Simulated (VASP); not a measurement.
# TaO2F (P4_2/mmc) in VASP: single point with PBEsol

Aim: the single point of TaO2F with PBEsol.

Everything below comes from runs of VASP 6.6.1. Logs are shortened: lines on timing, memory, paths and dates and some standing lists are left out, and cuts for length are marked.

## 1. Starting point

Symmetry: P4_2/mmc, No. 131, tetragonal system. Conventional cell: a = 3.981 Å, b = 3.981 Å, c = 7.773 Å, α = 90.00°, β = 90.00°, γ = 90.00°. Ta (site symmetry mmm) is surrounded by 4 O at 1.94 to 1.99 Å and 2 F at 1.99 Å. O (site symmetry -4m2) has 2 Ta at 1.94 Å as nearest neighbours. O (site symmetry mmm) has 2 Ta at 1.99 Å as nearest neighbours. Around F (site symmetry mmm) lie 2 Ta at 1.99 Å.

The cell comes from a database or a generator and needn't be the stable form of this composition.

## 2. Single point, PBEsol

The input, INCAR:

```
SYSTEM = TaO2F
PREC = Accurate
ENCUT = 520
EDIFF = 1E-6
ISMEAR = 0
SIGMA = 0.1
LREAL = .FALSE.
LASPH = .TRUE.
NELM = 80
ALGO = Normal
ISIF = 2
LWAVE = .FALSE.
LCHARG = .FALSE.
GGA = PS
NBANDS = 40
```

The input, KPOINTS:

```
Automatic mesh
0
G
  4 4 4
  0 0 0
```

The input, POSCAR:

```
TaO2F
1.0
    3.9811680000      0.0000000000      0.0000000000
    0.0000000000      3.9811680000      0.0000000000
    0.0000000000      0.0000000000      7.7734880000
Ta O F
2 4 2
Direct
    0.0000000000      0.0000000000      0.0000000000
    0.0000000000      0.0000000000      0.5000000000
    0.0000000000      0.0000000000      0.2500000000
    0.0000000000      0.0000000000      0.7500000000
    0.5000000000      0.0000000000      0.0000000000
    0.0000000000      0.5000000000      0.5000000000
    0.0000000000      0.5000000000      0.0000000000
    0.5000000000      0.0000000000      0.5000000000
```

Potentials or basis: VASP PAW PBE potentials, release 64 (Ta_pv, O, F).

The run is started by

```bash
$ cat potpaw_PBE.64/Ta_pv/POTCAR potpaw_PBE.64/O/POTCAR potpaw_PBE.64/F/POTCAR > POTCAR
$ mpirun -np 1 vasp_std > vasp.out
```

OUTCAR:

```text
SYSTEM = TaO2F
   PREC = Accurate
   ENCUT = 520
   EDIFF = 1E-6
   ISMEAR = 0
   LREAL = .FALSE.
   LASPH = .TRUE.
   NELM = 80
   ISIF = 2
   GGA = PS

 ion  position               nearest neighbor table
   1  0.000  0.000  0.000-   3 1.94   4 1.94   5 1.99   7 1.99   7 1.99   5 1.99
   2  0.000  0.000  0.500-   3 1.94   4 1.94   6 1.99   8 1.99   6 1.99   8 1.99
   3  0.000  0.000  0.250-   1 1.94   2 1.94
   4  0.000  0.000  0.750-   1 1.94   2 1.94
   5  0.500  0.000  0.000-   1 1.99   1 1.99
   6  0.000  0.500  0.500-   2 1.99   2 1.99
   7  0.000  0.500  0.000-   1 1.99   1 1.99
   8  0.500  0.000  0.500-   2 1.99   2 1.99

  LATTYP: Found a simple tetragonal cell.
 ALAT       =     3.9811680000
 C/A-ratio  =     1.9525646745

  Lattice vectors:

 A1 = (   3.9811680000,   0.0000000000,   0.0000000000)
 A2 = (   0.0000000000,   3.9811680000,   0.0000000000)
 A3 = (   0.0000000000,   0.0000000000,   7.7734880000)

Analysis of symmetry for initial positions (statically):
=====================================================================
 Subroutine PRICEL returns:
 Original cell was already a primitive cell.

 Routine SETGRP: Setting up the symmetry group for a
 simple tetragonal supercell.

 Subroutine GETGRP returns: Found 16 space group operations
 (whereof  8 operations were pure point group operations)
 out of a pool of 16 trial point group operations.

The static configuration has the point symmetry D_2h.
 The point group associated with its full space group is D_4h.

Analysis of symmetry for dynamics (positions and initial velocities):
=====================================================================
 Subroutine PRICEL returns:
 Original cell was already a primitive cell.

 Routine SETGRP: Setting up the symmetry group for a
 simple tetragonal supercell.

 Subroutine GETGRP returns: Found 16 space group operations
 (whereof  8 operations were pure point group operations)
 out of a pool of 16 trial point group operations.

The dynamic configuration has the point symmetry D_2h.
 The point group associated with its full space group is D_4h.

 Subroutine INISYM returns: Found 16 space group operations
 (whereof  8 operations are pure point group operations),
 and found     1 'primitive' translations

----------------------------------------------------------------------------------------

                                     Primitive cell

  volume of cell :     123.2074

  direct lattice vectors                    reciprocal lattice vectors
     3.981168000  0.000000000  0.000000000     0.251182568  0.000000000  0.000000000
     0.000000000  3.981168000  0.000000000     0.000000000  0.251182568  0.000000000
     0.000000000  0.000000000  7.773488000     0.000000000  0.000000000  0.128642380

  length of vectors
     3.981168000  3.981168000  7.773488000     0.251182568  0.251182568  0.128642380

  position of ions in fractional coordinates (direct lattice)
     0.000000000  0.000000000  0.000000000
     0.000000000  0.000000000  0.500000000
     0.000000000  0.000000000  0.250000000
     0.000000000  0.000000000  0.750000000
     0.500000000  0.000000000  0.000000000
     0.000000000  0.500000000  0.500000000
     0.000000000  0.500000000  0.000000000
     0.500000000  0.000000000  0.500000000

  ion indices of the primitive-cell ions
   primitive index   ion index
                 1           1
                 2           2
                 3           3
                 4           4
                 5           5
                 6           6
                 7           7
                 8           8

----------------------------------------------------------------------------------------

 KPOINTS: Automatic mesh

Automatic generation of k-mesh.
 Grid dimensions read from file:
 generate k-points for:    4    4    4

 Generating k-lattice:

  Cartesian coordinates                     Fractional coordinates (reciprocal lattice)
     0.062795642  0.000000000  0.000000000     0.250000000  0.000000000  0.000000000
     0.000000000  0.062795642  0.000000000     0.000000000  0.250000000  0.000000000
     0.000000000  0.000000000  0.032160595     0.000000000  0.000000000  0.250000000

  Length of vectors
     0.062795642  0.062795642  0.032160595

  Shift w.r.t. Gamma in fractional coordinates (k-lattice)
     0.000000000  0.000000000  0.000000000

 Subroutine IBZKPT returns following result:
 ===========================================

 Found     18 irreducible k-points:

 Following reciprocal coordinates:
            Coordinates               Weight
  0.000000  0.000000  0.000000      1.000000
  0.250000  0.000000  0.000000      4.000000
  0.500000  0.000000  0.000000      2.000000
  0.250000  0.250000  0.000000      4.000000
  0.500000  0.250000  0.000000      4.000000
  0.500000  0.500000  0.000000      1.000000
[... 10 lines left out ...]
  0.500000  0.250000  0.500000      4.000000
  0.500000  0.500000  0.500000      1.000000
   k-points           NKPTS =     18   k-points in BZ     NKDIM =     18   number of bands    NBANDS=     40
   number of dos      NEDOS =    301   number of ions     NIONS =      8
   total plane-waves  NPLWV =  54000
   dimension x,y,z NGX =    30 NGY =   30 NGZ =   60
   dimension x,y,z NGXF=    60 NGYF=   60 NGZF=  120
   ions per type =               2   4   2
   NGX,Y,Z   is equivalent  to a cutoff of  12.53, 12.53, 12.83 a.u.
   NGXF,Y,Z  is equivalent  to a cutoff of  25.05, 25.05, 25.66 a.u.
 SYSTEM =  TaO2F
   PREC   = accura    normal or accurate (medium, high low for compatibility)
   ISTART =      0    job   : 0-new  1-cont  2-samecut
   ICHARG =      2    charge: 1-file 2-atom 10-const
   ISPIN  =      1    spin polarized calculation?
   LNONCOLLINEAR =      F non collinear calculations
   LSORBIT =      F    spin-orbit coupling
   LASPH  =      T    aspherical Exc in radial PAW
   ENCUT  =  520.0 eV  38.22 Ry    6.18 a.u.   7.40  7.40 14.45*2*pi/ulx,y,z
   NELM   =     80;   NELMIN=  2; NELMDL= -5     # of ELM steps
   EDIFF  = 0.1E-05   stopping-criterion for ELM
   LREAL  =      F    real-space projection
   EDIFFG = 0.1E-04   stopping-criterion for IOM
   NSW    =      0    number of steps for IOM
   IBRION =     -1    ionic relax: 0-MD 1-quasi-New 2-CG
   NFREE  =      0    steps in history (QN), initial steepest desc. (CG)
   ISIF   =      2    stress and relaxation
   ISYM   =      2    0-nonsym 1-usesym 2-fastsym
   POTIM  = 0.5000    time-step for ionic-motion
   TEBEG  =    0.0;   TEEND  =   0.0 temperature during run
   PSTRESS=    0.0 pullay stress
   NELECT =      60.0000    total number of electrons
   NUPDOWN=      -1.0000    fix difference up-down
   EMIN   =  10.00;   EMAX   =-10.00  energy-range for DOS
   EFERMI =   0.00;   METHOD = LEGACY
   ISMEAR =     0;   SIGMA  =   0.10  broadening in eV -4-tet -1-fermi 0-gaus
   EFERMI_NEDOS =   21; number of points for ismear=-14 and -15
   IALGO  =     38    algorithm
   IMIX   =      4    mixing-type and parameters
     AMIX     =   0.40;   BMIX     =  1.00
     AMIX_MAG =   1.60;   BMIX_MAG =  1.00
  volume/ion in A,a.u.               =      15.40       103.93
  Fermi-wavevector in a.u.,A,eV,Ry     =   1.287991  2.433951 22.570999  1.658922
  Thomas-Fermi vector in A             =   2.419972
   LORBIT       =      0    0 simple, 1 ext, 2 COOP (PROOUT), +10 PAW based schemes
   GGA     = PS    functional components
   LHFCALC =     F    Hartree Fock is set to
   AEXX    =    0.0000 exact exchange contribution
   IVDW    =     0    specifies the selected vdW correction
   LEPSILON=     F    determine dielectric tensor
   LRPA    =     F    only Hartree local field effects (RPA)
 non-spin polarized calculation
 Gauss-broadening in eV      SIGMA  =   0.10
  energy-cutoff  :      520.00
  volume of cell :      123.21
 maximum number of plane-waves:      3365
 NGX is ok and might be reduce to    30
   NGX = 15   NGY = 15   NGZ = 29

 number of electron      59.9999970 magnetization

 Free energy of the ion-electron system (eV)
  ---------------------------------------------------
  ext. energy  EPLUGINS =         0.00000000
  ---------------------------------------------------
  free energy    TOTEN  =       -72.75929507 eV

  energy without entropy =      -72.75929507  energy(sigma->0) =      -72.75929507

 E-fermi :   0.0605     XC(G=0):  -9.2142

 val. band max:       -0.3705677700   @ k =   0.5000   0.0000   0.5000
 cond. band min:       1.6012514336   @ k =   0.0000   0.0000   0.0000
 fundamental gap:      1.9718192036
 Fermi energy:         0.0605413627

 k-point     1 :       0.0000    0.0000    0.0000
  band No.  band energies     occupation
      1     -35.2462      2.00000
      2     -35.2462      2.00000
      3     -34.9233      2.00000
      4     -34.8113      2.00000
      5     -34.7944      2.00000
      6     -34.7944      2.00000
[... 32 lines left out ...]
     39       6.0563      0.00000
     40       6.7282      0.00000

 k-point     2 :       0.2500    0.0000    0.0000
  band No.  band energies     occupation
      1     -35.3483      2.00000
      2     -35.2447      2.00000
      3     -34.9214      2.00000
      4     -34.8355      2.00000
      5     -34.8096      2.00000
      6     -34.7925      2.00000
[... 32 lines left out ...]
     39       6.8051      0.00000
     40       7.1706      0.00000

 k-point     3 :       0.5000    0.0000    0.0000
  band No.  band energies     occupation
      1     -35.4463      2.00000
      2     -35.2431      2.00000
      3     -34.9196      2.00000
      4     -34.8760      2.00000
      5     -34.8079      2.00000
      6     -34.7907      2.00000
[... 595 lines left out ...]
  band No.  band energies     occupation
      1     -35.4446      2.00000
      2     -35.3451      2.00000
      3     -34.8740      2.00000
      4     -34.8626      2.00000
      5     -34.8623      2.00000
      6     -34.8317      2.00000
[... 32 lines left out ...]
     39       8.9104      0.00000
     40       9.2253      0.00000

 k-point    18 :       0.5000    0.5000    0.5000
  band No.  band energies     occupation
      1     -35.4429      2.00000
      2     -35.4429      2.00000
      3     -34.8721      2.00000
      4     -34.8721      2.00000
      5     -34.8607      2.00000
      6     -34.8607      2.00000
[... 32 lines left out ...]
     39       9.4894      0.00000
     40       9.4895      0.00000

------------------------ aborting loop because EDIFF is reached ----------------------------------------

  FORCE on cell =-STRESS in cart. coord.  units (eV):
  Direction    XX          YY          ZZ          XY          YZ          ZX
  --------------------------------------------------------------------------------------
  -------------------------------------------------------------------------------------
  Total       -3.4274984     -3.4274984     -3.5674864      0.0000000      0.0000000      0.0000000
  in kB      -44.5708479    -44.5708479    -46.3912386      0.0000000      0.0000000      0.0000000
  external PRESSURE =     -45.1776448 kB  Pullay stress =       0.0000000 kB

 VOLUME and BASIS-vectors are now :
 -----------------------------------------------------------------------------
  energy-cutoff  :      520.00
  volume of cell :      123.21
      direct lattice vectors                 reciprocal lattice vectors
     3.981168000  0.000000000  0.000000000     0.251182568  0.000000000  0.000000000
     0.000000000  3.981168000  0.000000000     0.000000000  0.251182568  0.000000000
     0.000000000  0.000000000  7.773488000     0.000000000  0.000000000  0.128642380

 POSITION                                       TOTAL-FORCE (eV/Angst)
 -----------------------------------------------------------------------------------
      0.00000      0.00000      0.00000         0.000000      0.000000     -0.000000
      0.00000      0.00000      3.88674         0.000000      0.000000     -0.000000
      0.00000      0.00000      1.94337         0.000000      0.000000      0.000000
      0.00000      0.00000      5.83012         0.000000      0.000000      0.000000
      1.99058      0.00000      0.00000         0.000000      0.000000     -0.000000
      0.00000      1.99058      3.88674         0.000000      0.000000     -0.000000
      0.00000      1.99058      0.00000         0.000000      0.000000     -0.000000
      1.99058      0.00000      3.88674         0.000000      0.000000     -0.000000
 -----------------------------------------------------------------------------------
    total drift:                                0.000000      0.000000      0.000000

  FREE ENERGIE OF THE ION-ELECTRON SYSTEM (eV)
  ---------------------------------------------------
  free  energy   TOTEN  =       -72.7592950660 eV

  energy  without entropy=      -72.7592950660  energy(sigma->0) =      -72.75929507
```

Wall time 2.7 min (1 thread of Intel Xeon Platinum 8488C (Sapphire Rapids), shared host); peak memory 0.26 GiB.

What came out:

```yaml
Free_energy: -72.7593 eV
Pressure: -4.5 GPa
Band_gap_on_the_k_mesh: 1.97 eV, indirect (least direct gap 2.39 eV)
```

Stress tensor (GPa, compression positive):
```
-4.46  0.00  0.00
 0.00 -4.46  0.00
 0.00  0.00 -4.64
```

Levels at points of the mesh, in eV from the valence-band top:
```tsv
k point	band 27	band 28	band 29	band 30	band 31	band 32	band 33	band 34
(0.00, 0.00, 0.00)	-0.97	-0.56	-0.56	-0.42	1.97	2.04	2.16	2.16
(0.50, 0.00, 0.00)	-1.00	-0.69	-0.59	-0.34	2.22	3.51	4.24	4.85
(0.50, 0.50, 0.00)	-1.40	-1.35	-0.32	-0.32	4.29	4.29	5.63	5.66
(0.00, 0.00, 0.50)	-0.88	-0.88	-0.86	-0.86	2.01	2.01	3.74	3.74
(0.50, 0.00, 0.50)	-1.37	-1.18	-0.84	0.00	3.51	3.78	4.00	4.66
(0.50, 0.50, 0.50)	-1.42	-1.42	-0.05	-0.05	4.71	4.71	5.64	5.64
```

Caveat: the PAW data sets were made with another functional, which shifts forces and pressure a little; spin-orbit coupling is left out, which moves the levels of the heavy elements.
